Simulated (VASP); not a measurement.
# A point defect in Bi2Se3 (Paraguanajuatite), part 7 of 7

How easily does a point defect form in Bi2Se3 (Paraguanajuatite)? The host is relaxed first, then a supercell is run with and without the defect. The start is a cell from a database of measured crystal structures.

VASP 6.6.1, plane waves and PAW; the level of theory is named at each step.

So far. Step 7 (Reference Bi): The run ended after 13 ionic steps, 0.015 eV below its first step, once forces and stress met EDIFFG = -0.02. Step 7 (Reference Bi): Energy at zero smearing: -117.01181 eV.

### Step 9. The defect cell, charge 1

This step: r2SCAN; plane waves and PAW (Se, Bi) (VASP 6.6.1).

This cell carries charge +1, set by NELECT and balanced by a uniform background.

INCAR reads:

```
SYSTEM = Bi11Se19
PREC = Normal
ENCUT = 300
EDIFF = 1E-05
NELM = 120
ISMEAR = 0
SIGMA = 0.05
LREAL = Auto
ALGO = Normal
METAGGA = R2SCAN
LASPH = .TRUE.
NELECT = 168
NBANDS = 108
LORBIT = 11
LWAVE = True
LCHARG = .FALSE.
KPAR = 4
IBRION = 2
NSW = 50
ISIF = 2
EDIFFG = -0.03
POTIM = 0.4
MAXMIX = 40
ISYM = 0
```

POSCAR reads:

```
Bi11Se19
1.0
    2.0770736325      3.5975970624     30.4239748341
   -2.0770736325      1.1991990208     10.1413249447
    0.0000000000     -7.1951941251     30.4239748341
Se Bi
19 11
Direct
    0.3020471400      0.3002311700      0.2016129000
    0.3906682500      0.3906682500      0.2604455000
    0.3906682500      0.3906682500      0.5937788300
    0.3906682500      0.3906682500      0.9271121600
    0.8906682500      0.8906682500      0.2604455000
    0.8906682500      0.8906682500      0.5937788300
    0.8906682500      0.8906682500      0.9271121600
    0.1093317500      0.1093317500      0.0728878400
    0.1090502600      0.0989970400      0.4092950900
    0.1093317500      0.1093317500      0.7395545000
    0.6093317500      0.6093317500      0.0728878400
    0.6093317500      0.6093317500      0.4062211700
    0.6093317500      0.6093317500      0.7395545000
    0.0000000000      0.0000000000      0.0000000000
    0.0000000000      0.0000000000      0.3333333300
    0.0000000000      0.0000000000      0.6666666700
    0.4963885500      0.5055340200      0.0006908400
    0.5000000000      0.5000000000      0.3333333300
    0.5000000000      0.5000000000      0.6666666700
    0.3015528000      0.3015528000      0.5343685300
    0.3015528000      0.3015528000      0.8677018700
    0.8015528000      0.8015528000      0.2010352000
    0.8015528000      0.8015528000      0.5343685300
    0.8015528000      0.8015528000      0.8677018700
    0.1984472000      0.1984472000      0.1322981300
    0.1984472000      0.1984472000      0.4656314700
    0.1984472000      0.1984472000      0.7989648000
    0.6984472000      0.6984472000      0.1322981300
    0.6984472000      0.6984472000      0.4656314700
    0.6984472000      0.6984472000      0.7989648000
```

KPOINTS reads:

```
Automatic mesh
0
Gamma
2 4 1
0 0 0
```

Potentials, in the order of the species: Se and Bi (PBE family, release 64).

On the command line:

```console
$ mpirun -np 4 vasp_std
```

Output:

```text
[... set-up lines as in an earlier step ...]
 entering main loop
       N       E                     dE             d eps       ncg     rms          rms(c)
DAV:   1    -0.929460890302E+02   -0.92946E+02   -0.47738E+04  1296   0.846E+02
DAV:   2    -0.876753715614E+03   -0.78381E+03   -0.75760E+03  1624   0.176E+02
DAV:   3    -0.957326811422E+03   -0.80573E+02   -0.79147E+02  1528   0.605E+01
DAV:   4    -0.960169476651E+03   -0.28427E+01   -0.28242E+01  1848   0.112E+01
DAV:   5    -0.960226440996E+03   -0.56964E-01   -0.56854E-01  1680   0.169E+00BRMIX: very serious problems
 the old and the new charge density differ
 old charge density:   169.00000 new  168.00000
BRMIX: very serious problems
 the old and the new charge density differ
 old charge density:   169.00000 new  168.00000
BRMIX: very serious problems
 the old and the new charge density differ
 old charge density:   169.00000 new  168.00000
BRMIX: very serious problems
 the old and the new charge density differ
 old charge density:   169.00000 new  168.00000
    0.162E+01
DAV:   6    -0.927836708752E+03    0.32390E+02   -0.18588E+01  1468   0.105E+01    0.109E+01
DAV:   7    -0.928523688331E+03   -0.68698E+00   -0.47868E+00  1520   0.499E+00    0.685E+00
DAV:   8    -0.928748465357E+03   -0.22478E+00   -0.81513E-01  1632   0.211E+00    0.247E+00
DAV:   9    -0.928774611262E+03   -0.26146E-01   -0.11799E-01  1560   0.974E-01    0.834E-01
[...]
DAV:  13    -0.928777887411E+03   -0.81283E-04   -0.11531E-04  1616   0.343E-02    0.300E-02
DAV:  14    -0.928777918240E+03   -0.30829E-04   -0.66655E-05  1424   0.241E-02    0.111E-02
DAV:  15    -0.928777919400E+03   -0.11603E-05   -0.64320E-06   840   0.804E-03
   1 F= -.92877792E+03 E0= -.92877785E+03  d E =-.928778E+03
[...]
N       E                     dE             d eps       ncg     rms          rms(c)
DAV:   1    -0.928884735373E+03   -0.10682E+00   -0.50672E+00  1400   0.490E+00    0.782E-01
DAV:   2    -0.928928283958E+03   -0.43549E-01   -0.29409E-01  1488   0.120E+00    0.349E-01
DAV:   3    -0.928928103676E+03    0.18028E-03   -0.82554E-03  1576   0.238E-01    0.215E-01
DAV:   4    -0.928927875742E+03    0.22793E-03   -0.17933E-03  1536   0.966E-02    0.958E-02
DAV:   5    -0.928927934660E+03   -0.58918E-04   -0.34759E-04  1560   0.486E-02    0.426E-02
DAV:   6    -0.928927947712E+03   -0.13052E-04   -0.60675E-05  1536   0.199E-02    0.289E-02
DAV:   7    -0.928927944620E+03    0.30918E-05   -0.18739E-05   992   0.130E-02
   2 F= -.92892794E+03 E0= -.92892794E+03  d E =-.150025E+00
[...]
trial-energy change:   -0.150025  1 .order   -0.149750   -0.153957   -0.145542
 step:   4.0000(harm= 18.2947)  dis= 0.13574  next Energy=  -930.186224 (dE=-0.141E+01)
[...]
N       E                     dE             d eps       ncg     rms          rms(c)
DAV:   1    -0.928916185533E+03    0.11762E-01   -0.45601E+01  1384   0.147E+01    0.315E+00
DAV:   2    -0.929298458174E+03   -0.38227E+00   -0.24959E+00  1464   0.355E+00    0.687E-01
DAV:   3    -0.929307734330E+03   -0.92762E-02   -0.79827E-02  1680   0.621E-01    0.330E-01
DAV:   4    -0.929307946981E+03   -0.21265E-03   -0.29606E-03  1608   0.125E-01    0.266E-01
DAV:   5    -0.929307966335E+03   -0.19355E-04   -0.33355E-04  1688   0.452E-02    0.155E-01
DAV:   6    -0.929308021292E+03   -0.54956E-04   -0.18033E-04  1560   0.362E-02    0.743E-02
DAV:   7    -0.929308007372E+03    0.13920E-04   -0.44516E-05  1440   0.176E-02    0.546E-02
 hard stop encountered!  aborting job ...
 [... a notice as in an earlier step ...]

 soft stop encountered!  aborting job ...
```

It took 51 min on 4 MPI ranks of Intel Xeon 6975P-C (Granite Rapids), shared host.

The run was stopped at its time limit, so it gives no result of its own.

### Step 10. Relaxing the defect, spin collinear, charge 2

This step: r2SCAN, spin-polarised, with small moments to start from; plane waves and PAW (Se, Bi) (VASP 6.6.1).

This cell carries charge +2, set by NELECT and balanced by a uniform background.

Changes to INCAR since step 9:

```diff
@@ -11,4 +11,6 @@
 LASPH = .TRUE.
-NELECT = 168
-NBANDS = 108
+NELECT = 167
+NBANDS = 104
+ISPIN = 2
+MAGMOM = 0.6 0 0 0 0 0 0 0 0.6 0 0 0 0 0 0 0 0.6 0 0 0 0 0 0 0 0 0.6 0 0 0 0
 LORBIT = 11
```

POSCAR is that of step 9.

KPOINTS is that of step 9.

On the command line:

```console
$ mpirun -np 4 vasp_std
```

Output:

```text
[... set-up lines as in an earlier step ...]
 entering main loop
       N       E                     dE             d eps       ncg     rms          rms(c)
DAV:   1    -0.886285128091E+02   -0.88629E+02   -0.47565E+04  2496   0.871E+02
DAV:   2    -0.876943781670E+03   -0.78832E+03   -0.76299E+03  3080   0.179E+02
DAV:   3    -0.958973635887E+03   -0.82030E+02   -0.80541E+02  2888   0.624E+01
DAV:   4    -0.962227389137E+03   -0.32538E+01   -0.32282E+01  3608   0.120E+01
DAV:   5    -0.962292429825E+03   -0.65041E-01   -0.64878E-01  3184   0.187E+00BRMIX: very serious problems
 the old and the new charge density differ
 old charge density:   169.00000 new  167.00000
BRMIX: very serious problems
 the old and the new charge density differ
 old charge density:   169.00000 new  167.00000
BRMIX: very serious problems
 the old and the new charge density differ
 old charge density:   169.00000 new  167.00000
BRMIX: very serious problems
 the old and the new charge density differ
 old charge density:   169.00000 new  167.00000
    0.160E+01
DAV:   6    -0.930746874010E+03    0.31546E+02   -0.19865E+01  3008   0.107E+01    0.107E+01
DAV:   7    -0.931488590208E+03   -0.74172E+00   -0.45778E+00  2928   0.500E+00    0.659E+00
DAV:   8    -0.931734051216E+03   -0.24546E+00   -0.87023E-01  3280   0.222E+00    0.250E+00
DAV:   9    -0.931758553920E+03   -0.24503E-01   -0.13148E-01  3112   0.103E+00    0.113E+00
DAV:  10    -0.931760059316E+03   -0.15054E-02   -0.37092E-02  3256   0.435E-01    0.588E-01
DAV:  11    -0.931761124787E+03   -0.10655E-02   -0.49826E-03  2928   0.176E-01    0.256E-01
DAV:  12    -0.931761606207E+03   -0.48142E-03   -0.11198E-03  3392   0.928E-02    0.115E-01
 hard stop encountered!  aborting job ...
 [... a notice as in an earlier step ...]

 soft stop encountered!  aborting job ...
```

It took 35 min on 4 MPI ranks.

The run was stopped at its time limit, so it gives no result of its own.

### Step 11. What came out

```yaml
result: none
```

What this shows: The session ends without its result: «relax the defect» met its time limit; «relax the defect» at charge +1 met its time limit; «relax the defect» at charge +2 met its time limit.

[Lines on the potential files, build, host, timing and source positions are cut from VASP's logs without a mark.]

[Logs are printed without paths, hosts, clocks, repeated set-up lines and the standing remarks that a program may print on its own settings, such as how far it seeks lower states.]

[Hosts, paths, dates, database ids (printed as entryN), source tags and the programs' standing remarks are cut or masked in the printed files.]

[In band tables of VASP the shares of atoms and orbitals are scaled to a sum of 1 inside the atoms' spheres.]

[Runs that stopped without an error message from VASP are left out.]
